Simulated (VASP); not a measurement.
# Mg16S15 (a cell with a defect) in VASP: further runs

The runs below take Mg16S15 (a cell with a defect) through single point, with PBEsol.

All numbers are computed with VASP 6.6.1; they aren't measurements. Logs are shortened: lines on timing, memory, paths and dates and some standing lists are left out, and cuts for length are marked.

### 1 The crystal as given

The cell holds a defect, 31 atoms: a = 8.975 Å, b = 8.975 Å, c = 8.975 Å, α = 109.47°, β = 109.47°, γ = 109.47°.

The cell was built by a generator and needn't be a form met in nature.

### 2 Single point, PBEsol, collinear spin, twin_end start

INCAR reads:

```
SYSTEM = Mg16S15
PREC = Accurate ; ENCUT = 520
EDIFF = 1E-7 ; ISMEAR = -1
SIGMA = 0.01 ; LREAL = Auto
LASPH = .TRUE. ; NELM = 150
ALGO = Normal ; ISIF = 2
LWAVE = .FALSE. ; LCHARG = .FALSE.
ISPIN = 2 ; MAGMOM = 0 0 0 0 0 0 0 0 0 0 0 0 0 0 0 0 0.13 0.03 0.13 0.03 0.03 0.03 0.03 0.03 0.13 0.03 0.03 0.03 0.03 0.03 0.03
LORBIT = 11 ; NUPDOWN = 1.0
GGA = PS ; NBANDS = 86
NELECT = 121.0
```

KPOINTS reads:

```
Automatic mesh
0
G
  1 1 1
  0 0 0
```

POSCAR reads:

```
Mg16S15
1.0
   -5.1819025600      5.1819025600      5.1819025600
    5.1819025600     -5.1819025600      5.1819025600
    5.1819025600      5.1819025600     -5.1819025600
Mg S
16 15
Direct
   -0.0017511365     -0.0004052789     -0.0002269120
   -0.0015383469      0.2498115865      0.7500433144
   -0.0011930727      0.4998767876      0.5000625638
   -0.0014732806      0.7498643893      0.2500662112
    0.2484548641     -0.0001207998      0.7500632805
    0.2513087628      0.2527203268      0.5001411703
    0.2512567685      0.4998526482      0.2528318167
    0.2485299527      0.7499056556      0.0001411488
    0.4984964356      0.0001462042      0.5000505647
    0.4984933590      0.2525864405      0.2526913517
    0.4985010995      0.4998560696      0.0003661476
    0.4983605705      0.7470090685      0.7472520003
    0.7485052157     -0.0001048591      0.2500664399
    0.7485248963      0.2498565125      0.0000613196
    0.7458404124      0.4999208422      0.7474012515
    0.7458520363      0.7471390845      0.5000356511
   -0.0015221380     -0.0001157144      0.5000294643
    0.0023774250      0.2517454634      0.2519198524
   -0.0014921629      0.4998561617      0.0000887258
   -0.0053006608      0.7478719632      0.7480968545
    0.2503636592      0.0037535942      0.2519217888
    0.2503198031      0.2517062307      0.0039067872
    0.2504825816      0.4998578552      0.7482714562
    0.2504951629      0.7480222804      0.5000705004
    0.4984670982     -0.0001456007      0.0000377535
    0.4985138658      0.2518970231      0.7482718328
    0.4985690318      0.7480688371      0.2521297542
    0.7464645588     -0.0040604578      0.7479983780
    0.7466421210      0.2518730167      0.5000366123
    0.7466938050      0.4998433352      0.2520438799
    0.7464866192      0.7478356538     -0.0037830214
```

Potentials or basis: VASP PAW PBE potentials, release 64 (Mg, S).

Run with:

```console
> cat potpaw_PBE.64/Mg/POTCAR potpaw_PBE.64/S/POTCAR > POTCAR
> mpirun -np 1 vasp_gam > vasp.out
```

OUTCAR:

```text
SYSTEM = Mg16S15
   PREC = Accurate
   ENCUT = 520
   EDIFF = 1E-7
   ISMEAR = -1
   LREAL = Auto
   LASPH = .TRUE.
   NELM = 150
   ISIF = 2
   ISPIN = 2
   LORBIT = 11
   NUPDOWN = 1.0
   GGA = PS
   NELECT = 121.0

 ion  position               nearest neighbor table
   1  0.998  1.000  1.000-  20 2.59  28 2.59  31 2.59  22 2.59  21 2.59  18 2.59
   2  0.998  0.250  0.750-  17 2.59  19 2.59  28 2.61  22 2.61  23 2.61  29 2.61
   3  0.999  0.500  0.500-  24 2.59  18 2.59  23 2.59  30 2.59  20 2.59  29 2.59
   4  0.999  0.750  0.250-  19 2.59  17 2.59  24 2.61  30 2.61  31 2.61  21 2.61
   5  0.248  1.000  0.750-  25 2.59  17 2.59  20 2.61  22 2.61  26 2.61  24 2.61
   6  0.251  0.253  0.500-  23 2.57  26 2.57  18 2.57  21 2.57  17 2.62  12 3.62   7 3.62  15 3.62
                            10 3.62
   7  0.251  0.500  0.253-  18 2.57  22 2.57  24 2.57  27 2.57  19 2.62  12 3.62   6 3.62  10 3.62
                            16 3.62
   8  0.249  0.750  0.000-  25 2.59  19 2.59  21 2.61  20 2.61  27 2.61  23 2.61
   9  0.498  0.000  0.500-  21 2.59  29 2.59  26 2.59  27 2.59  28 2.59  24 2.59
  10  0.498  0.253  0.253-  22 2.57  30 2.57  21 2.57  29 2.57  25 2.62   7 3.62  16 3.62   6 3.62
                            15 3.63
  11  0.499  0.500  0.000-  22 2.59  30 2.59  27 2.59  26 2.59  23 2.59  31 2.59
  12  0.498  0.747  0.747-  23 2.57  24 2.57  31 2.57  28 2.57  25 2.62   6 3.62   7 3.62  15 3.62
                            16 3.63
  13  0.749  1.000  0.250-  17 2.59  25 2.59  29 2.61  27 2.61  18 2.61  31 2.61
[... 6 lines left out ...]
  18  0.002  0.252  0.252-   7 2.57   6 2.57   3 2.59   1 2.59  14 2.61  13 2.61
  19  0.999  0.500  0.000-  14 2.59   4 2.59   8 2.59   2 2.59  15 2.62   7 2.62
  20  0.995  0.748  0.748-  15 2.57  16 2.57   1 2.59   3 2.59   5 2.61   8 2.61
  21  0.250  0.004  0.252-  10 2.57   6 2.57   9 2.59   1 2.59   8 2.61   4 2.61
  22  0.250  0.252  0.004-  10 2.57   7 2.57  11 2.59   1 2.59   5 2.61   2 2.61
  23  0.250  0.500  0.748-  12 2.57   6 2.57   3 2.59  11 2.59   2 2.61   8 2.61
  24  0.250  0.748  0.500-  12 2.57   7 2.57   3 2.59   9 2.59   4 2.61   5 2.61
  25  0.498  1.000  0.000-   8 2.59   5 2.59  13 2.59  14 2.59  10 2.62  12 2.62
  26  0.499  0.252  0.748-   6 2.57  15 2.57   9 2.59  11 2.59  14 2.61   5 2.61
  27  0.499  0.748  0.252-  16 2.57   7 2.57  11 2.59   9 2.59  13 2.61   8 2.61
  28  0.746  0.996  0.748-  16 2.57  12 2.57   1 2.59   9 2.59   2 2.61  14 2.61
  29  0.747  0.252  0.500-  10 2.57  15 2.57   9 2.59   3 2.59  13 2.61   2 2.61
  30  0.747  0.500  0.252-  10 2.57  16 2.57  11 2.59   3 2.59  14 2.61   4 2.61
  31  0.746  0.748  0.996-  15 2.57  12 2.57   1 2.59  11 2.59   4 2.61  13 2.61

  LATTYP: Found a body centered cubic cell.
 ALAT       =    10.3638051200

  Lattice vectors:

 A1 = (  -5.1819025600,   5.1819025600,   5.1819025600)
 A2 = (   5.1819025600,  -5.1819025600,   5.1819025600)
 A3 = (   5.1819025600,   5.1819025600,  -5.1819025600)

Analysis of symmetry for initial positions (statically):
=====================================================================
 Subroutine PRICEL returns:
 Original cell was already a primitive cell.

 Routine SETGRP: Setting up the symmetry group for a
 body centered cubic supercell.

 Subroutine GETGRP returns: Found  1 space group operations
 (whereof  1 operations were pure point group operations)
 out of a pool of 48 trial point group operations.

The static configuration has the point symmetry C_1 .

Analysis of symmetry for dynamics (positions and initial velocities):
=====================================================================
 Subroutine PRICEL returns:
 Original cell was already a primitive cell.

 Routine SETGRP: Setting up the symmetry group for a
 body centered cubic supercell.

 Subroutine GETGRP returns: Found  1 space group operations
 (whereof  1 operations were pure point group operations)
 out of a pool of 48 trial point group operations.

The dynamic configuration has the point symmetry C_1 .

Analysis of structural, dynamic, and magnetic symmetry:
=====================================================================
 Subroutine PRICEL returns:
 Original cell was already a primitive cell.

 Routine SETGRP: Setting up the symmetry group for a
 body centered cubic supercell.

 Subroutine GETGRP returns: Found  1 space group operations
 (whereof  1 operations were pure point group operations)
 out of a pool of 48 trial point group operations.

The overall configuration has the point symmetry C_1 .

 Subroutine INISYM returns: Found  1 space group operations
 (whereof  1 operations are pure point group operations),
 and found     1 'primitive' translations

----------------------------------------------------------------------------------------

                                     Primitive cell

  volume of cell :     556.5802

  direct lattice vectors                    reciprocal lattice vectors
    -5.181902560  5.181902560  5.181902560     0.000000000  0.096489657  0.096489657
[... 106 lines left out ...]
   dimension x,y,z NGXF=   140 NGYF=  140 NGZF=  140
   ions per type =              16  15
   NGX,Y,Z   is equivalent  to a cutoff of  12.97, 12.97, 12.97 a.u.
   NGXF,Y,Z  is equivalent  to a cutoff of  25.93, 25.93, 25.93 a.u.
 SYSTEM =  Mg16S15
   PREC   = accura    normal or accurate (medium, high low for compatibility)
   ISTART =      0    job   : 0-new  1-cont  2-samecut
   ICHARG =      2    charge: 1-file 2-atom 10-const
   ISPIN  =      2    spin polarized calculation?
   LNONCOLLINEAR =      F non collinear calculations
   LSORBIT =      F    spin-orbit coupling
   LASPH  =      T    aspherical Exc in radial PAW
   ENCUT  =  520.0 eV  38.22 Ry    6.18 a.u.  16.69 16.69 16.69*2*pi/ulx,y,z
   NELM   =    150;   NELMIN=  2; NELMDL= -5     # of ELM steps
   EDIFF  = 0.1E-06   stopping-criterion for ELM
   LREAL  =      T    real-space projection
   EDIFFG = 0.1E-05   stopping-criterion for IOM
   NSW    =      0    number of steps for IOM
   IBRION =     -1    ionic relax: 0-MD 1-quasi-New 2-CG
   NFREE  =      0    steps in history (QN), initial steepest desc. (CG)
   ISIF   =      2    stress and relaxation
   ISYM   =      2    0-nonsym 1-usesym 2-fastsym
   POTIM  = 0.5000    time-step for ionic-motion
   TEBEG  =    0.0;   TEEND  =   0.0 temperature during run
   PSTRESS=    0.0 pullay stress
   NELECT =     121.0000    total number of electrons
   NUPDOWN=       1.0000    fix difference up-down
   EMIN   =  10.00;   EMAX   =-10.00  energy-range for DOS
   EFERMI =   0.00;   METHOD = LEGACY
   ISMEAR =    -1;   SIGMA  =   0.01  broadening in eV -4-tet -1-fermi 0-gaus
   EFERMI_NEDOS =   21; number of points for ismear=-14 and -15
   IALGO  =     38    algorithm
   IMIX   =      4    mixing-type and parameters
     AMIX     =   0.40;   BMIX     =  1.00
     AMIX_MAG =   1.60;   BMIX_MAG =  1.00
  volume/ion in A,a.u.               =      17.95       121.16
  Fermi-wavevector in a.u.,A,eV,Ry     =   0.984375  1.860200 13.183974  0.968995
  Thomas-Fermi vector in A             =   2.115603
   LORBIT       =     11    0 simple, 1 ext, 2 COOP (PROOUT), +10 PAW based schemes
   GGA     = PS    functional components
   LHFCALC =     F    Hartree Fock is set to
   AEXX    =    0.0000 exact exchange contribution
   IVDW    =     0    specifies the selected vdW correction
   LEPSILON=     F    determine dielectric tensor
   LRPA    =     F    only Hartree local field effects (RPA)
 spin polarized calculation
  energy-cutoff  :      520.00
  volume of cell :      556.58
 maximum number of plane-waves:      7458
 NGX is ok and might be reduce to    70
   NGX = 33   NGY = 33   NGZ = 33

 number of electron     121.0000000 magnetization       0.9999947

 Free energy of the ion-electron system (eV)
  ---------------------------------------------------
  ext. energy  EPLUGINS =         0.00000000
  ---------------------------------------------------
  free energy    TOTEN  =      -140.34145063 eV

  energy without entropy =     -140.34145063  energy(sigma->0) =     -140.34145063

 E-fermi :   3.7881     XC(G=0):  -9.6712

 val. band max:        3.8968646018   @ k =   0.0000   0.0000   0.0000
 cond. band min:       4.8231839205   @ k =   0.0000   0.0000   0.0000
 fundamental gap:      0.9263193187
 Fermi energy:         4.1617889364

 spin component 1

 k-point     1 :       0.0000    0.0000    0.0000
  band No.  band energies     occupation
      1      -9.0897      1.00000
      2      -7.9429      1.00000
      3      -7.9427      1.00000
      4      -7.9422      1.00000
      5      -7.9188      1.00000
      6      -7.9187      1.00000
[... 64 lines left out ...]
     71       7.8721      0.00000
     72       9.1103      0.00000
 Fermi energy:         3.7881235927

 spin component 2

 k-point     1 :       0.0000    0.0000    0.0000
  band No.  band energies     occupation
      1      -9.0789      1.00000
      2      -7.9330      1.00000
      3      -7.9329      1.00000
      4      -7.9324      1.00000
      5      -7.9105      1.00000
      6      -7.9104      1.00000
[... 64 lines left out ...]
     71       8.0797      0.00000
     72       9.1346      0.00000
 [bands above 72 left out]

------------------------ aborting loop because EDIFF is reached ----------------------------------------

  FORCE on cell =-STRESS in cart. coord.  units (eV):
  Direction    XX          YY          ZZ          XY          YZ          ZX
  --------------------------------------------------------------------------------------
  -------------------------------------------------------------------------------------
  Total      -10.4702246    -10.4717633    -10.4742174     -0.0002166      0.0010895     -0.0047194
  in kB      -30.1396956    -30.1441250    -30.1511892     -0.0006235      0.0031363     -0.0135853
  external PRESSURE =     -30.1450033 kB  Pullay stress =       0.0000000 kB

 VOLUME and BASIS-vectors are now :
 -----------------------------------------------------------------------------
  energy-cutoff  :      520.00
  volume of cell :      556.58
      direct lattice vectors                 reciprocal lattice vectors
    -5.181902560  5.181902560  5.181902560     0.000000000  0.096489657  0.096489657
     5.181902560 -5.181902560  5.181902560     0.096489657  0.000000000  0.096489657
     5.181902560  5.181902560 -5.181902560     0.096489657  0.096489657  0.000000000

 POSITION                                       TOTAL-FORCE (eV/Angst)
 -----------------------------------------------------------------------------------
      5.18770      5.17375      5.17190         0.004963      0.001675     -0.000696
      0.00722      7.76608      2.58178         0.000530     -0.001305      0.000065
      0.00587      5.17668      5.17476         0.004521     -0.003890     -0.005262
      0.00727      2.58436      7.76417         0.000133     -0.001059      0.000638
      7.78056     -0.00705      2.58199        -0.001525      0.000790      0.001310
      2.59900      2.58437      0.02015        -0.002512      0.000327     -0.714935
[... 23 lines left out ...]
      0.02691      2.58522      5.15337         0.162308     -0.003072     -0.161244
      5.16929      5.15531      2.58113        -0.161435     -0.163055      0.003826
 -----------------------------------------------------------------------------------
    total drift:                                0.010247     -0.009717     -0.012852

  FREE ENERGIE OF THE ION-ELECTRON SYSTEM (eV)
  ---------------------------------------------------
  free  energy   TOTEN  =      -140.3414506255 eV

  energy  without entropy=     -140.3414506255  energy(sigma->0) =     -140.34145063

 total charge

# of ion       s       p       d       tot
------------------------------------------
    1        0.126   0.130   0.042   0.299
    2        0.127   0.127   0.040   0.293
    3        0.126   0.130   0.042   0.299
    4        0.127   0.127   0.040   0.293
    5        0.127   0.127   0.040   0.293
    6        0.133   0.127   0.037   0.297
[... 23 lines left out ...]
   30        1.302   2.486   0.000   3.788
   31        1.302   2.486   0.000   3.788
--------------------------------------------------
tot         21.596  39.332   0.628  61.556

 magnetization (x)

# of ion       s       p       d       tot
------------------------------------------
    1        0.001  -0.000   0.000   0.001
    2        0.006   0.000   0.000   0.006
    3        0.001  -0.000   0.000   0.001
    4        0.006   0.000   0.000   0.006
    5        0.006   0.000   0.000   0.006
    6        0.005   0.006   0.001   0.012
[... 23 lines left out ...]
   30        0.002   0.002   0.000   0.004
   31        0.002   0.002   0.000   0.004
--------------------------------------------------
tot          0.114   0.051   0.007   0.172
```

It took 2.4 min on 1 thread of Intel Xeon 6975P-C (Granite Rapids), shared host; peak memory 0.94 GiB.

Results:

* Free energy: -140.3415 eV
* Largest force: 0.715 eV/Å
* Net moment: 1.00 μB per cell
* Valence electrons inside the program's atomic spheres: Mg 0.30, 0.29; S 3.79

Forces in eV/Å, atoms in the order of the input:
```
Mg   0.005  0.002 -0.001
Mg   0.001 -0.001  0.000
Mg   0.005 -0.004 -0.005
Mg   0.000 -0.001  0.001
Mg  -0.002  0.001  0.001
Mg  -0.003  0.000 -0.715
Mg   0.001 -0.714  0.002
Mg  -0.001  0.000  0.000
Mg  -0.001  0.003 -0.004
Mg  -0.713  0.003 -0.002
Mg  -0.002 -0.004  0.003
Mg   0.715  0.003  0.004
Mg  -0.001  0.000  0.000
Mg  -0.001  0.000  0.000
Mg  -0.002  0.713 -0.001
Mg   0.001  0.000  0.713
S    0.001  0.000 -0.001
S    0.001  0.163  0.161
S    0.001 -0.002  0.000
S    0.002 -0.162 -0.160
S    0.161  0.003  0.162
S    0.161  0.162  0.004
S   -0.162 -0.001  0.162
S   -0.163  0.162 -0.001
S    0.001 -0.001 -0.001
S   -0.004 -0.162  0.163
S   -0.004  0.160 -0.164
S   -0.160  0.004 -0.162
S    0.162 -0.160 -0.002
S    0.162 -0.003 -0.161
S   -0.161 -0.163  0.004
```

Caveat: the cell carries a net charge on a neutralising background, which shifts energy and pressure; the cell is charged against a uniform background, so pressure and absolute levels hang on convention; the PAW data sets were made with another functional, which shifts forces and pressure a little; the total moment is fixed, so each spin has its own Fermi level.

### 3 Single point, PBEsol, collinear spin, twin_end start

INCAR reads:

```
SYSTEM = Mg16S15
ALGO = Normal
EDIFF = 1E-6
ENCUT = 520
GGA = PS
ISIF = 2
ISMEAR = -1
ISPIN = 2
LASPH = .True.
LCHARG = .True.
LELF = .True.
LORBIT = 11
LREAL = Auto
LVHAR = .True.
LWAVE = .False.
MAGMOM = 0.01 0 0.01 0 0 0 0 0 0.01 0 0.01 0 0 0 0 0 0 0.06 0.01 0.06 0.06 0.06 0.06 0.06 0.01 0.06 0.06 0.06 0.06 0.06 0.06
NBANDS = 86
NELECT = 121.0
NELM = 150
NUPDOWN = 1.0
PREC = Accurate
SIGMA = 0.01
```

KPOINTS reads:

```
k-points
0
Gamma
  1 1 1
  0 0 0
```

POSCAR reads:

```
Mg16S15
1.0
   -5.1819025600      5.1819025600      5.1819025600
    5.1819025600     -5.1819025600      5.1819025600
    5.1819025600      5.1819025600     -5.1819025600
Mg S
16 15
Direct
   -0.0013951511      0.0000092218      0.0002453845
   -0.0015576026      0.2497775921      0.7500967643
   -0.0017330288      0.4998739399      0.5000474040
   -0.0014491627      0.7498658971      0.2499633272
    0.2486599030     -0.0001611819      0.7500285198
    0.2395169984      0.2408411004      0.5001451200
    0.2394805208      0.4997555615      0.2410273941
    0.2485498886      0.7499638287      0.0000260171
    0.4985821928     -0.0002389661      0.5000805772
    0.4985245974      0.2408333508      0.2409814200
    0.4984745546      0.4998881145     -0.0000580878
    0.4983765011      0.7587200885      0.7589115904
    0.7485200083     -0.0002040412      0.2501208353
    0.7486654101      0.2500074026      0.0000942098
    0.7575549514      0.5000015057      0.7590793308
    0.7575235450      0.7588488314      0.5000818350
   -0.0015652190     -0.0001924310      0.5000563129
    0.0040734005      0.2526691562      0.2529912956
   -0.0014750976      0.4998946884      0.0000411650
   -0.0069793821      0.7473179363      0.7473809263
    0.2513663906      0.0055262640      0.2529806953
    0.2514669627      0.2527708110      0.0059066286
    0.2511412012      0.4997739143      0.7471979300
    0.2512861257      0.7468177937      0.4999954401
    0.4987132170     -0.0000937960      0.0001156010
    0.4985190493      0.2526103959      0.7472487872
    0.4984892118      0.7470459709      0.2528962690
    0.7457156590     -0.0058389746      0.7472361178
    0.7455124021      0.2529103432      0.5001499214
    0.7456445286      0.5000381138      0.2528876558
    0.7455267305      0.7468918882     -0.0058684486
```

Potentials or basis: VASP PAW PBE potentials, release 64 (Mg, S).

Run with:

```console
> cat potpaw_PBE.64/Mg/POTCAR potpaw_PBE.64/S/POTCAR > POTCAR
> mpirun -np 1 vasp_gam > vasp.out
```

Wall time 2.3 min (1 thread of Intel Xeon 6975P-C (Granite Rapids), shared host); peak memory 0.93 GiB.

The run converged. Its results:

- Free energy: -140.6284 eV
- Largest force: 0.012 eV/Å
- Net moment: 1.00 μB per cell
- Valence electrons inside the program's atomic spheres: Mg 0.30, 0.29, 0.31; S 3.81, 3.79

Forces on the atoms (eV/Å):
```
Mg   0.000 -0.002 -0.002
Mg  -0.001 -0.001  0.002
Mg  -0.001  0.002  0.001
Mg   0.002  0.001 -0.002
Mg   0.003 -0.001 -0.001
Mg   0.000 -0.001 -0.010
Mg   0.002 -0.011  0.001
Mg   0.000  0.002  0.000
Mg   0.004 -0.003 -0.002
Mg  -0.011  0.000 -0.001
Mg   0.002  0.000 -0.004
Mg   0.012  0.001  0.000
Mg   0.001 -0.002  0.001
Mg   0.000  0.000 -0.004
Mg   0.000  0.012 -0.003
Mg   0.002 -0.002  0.012
S    0.001 -0.001  0.004
S   -0.003  0.001  0.004
S    0.001  0.000 -0.002
S   -0.004  0.002 -0.001
S    0.000 -0.002  0.000
S   -0.002 -0.002 -0.001
S   -0.003  0.002  0.003
S    0.001  0.000  0.004
S    0.002 -0.003 -0.004
S    0.001 -0.002  0.000
S    0.001  0.000  0.002
S    0.001 -0.002  0.002
S   -0.008  0.005  0.001
S   -0.005  0.004  0.000
S    0.002  0.004  0.000
```

Caveat: the cell carries a net charge on a neutralising background, which shifts energy and pressure; the cell is charged against a uniform background, so pressure and absolute levels hang on convention; the PAW data sets were made with another functional, which shifts forces and pressure a little; the total moment is fixed, so each spin has its own Fermi level.

(Continued in part 2 of 2.)
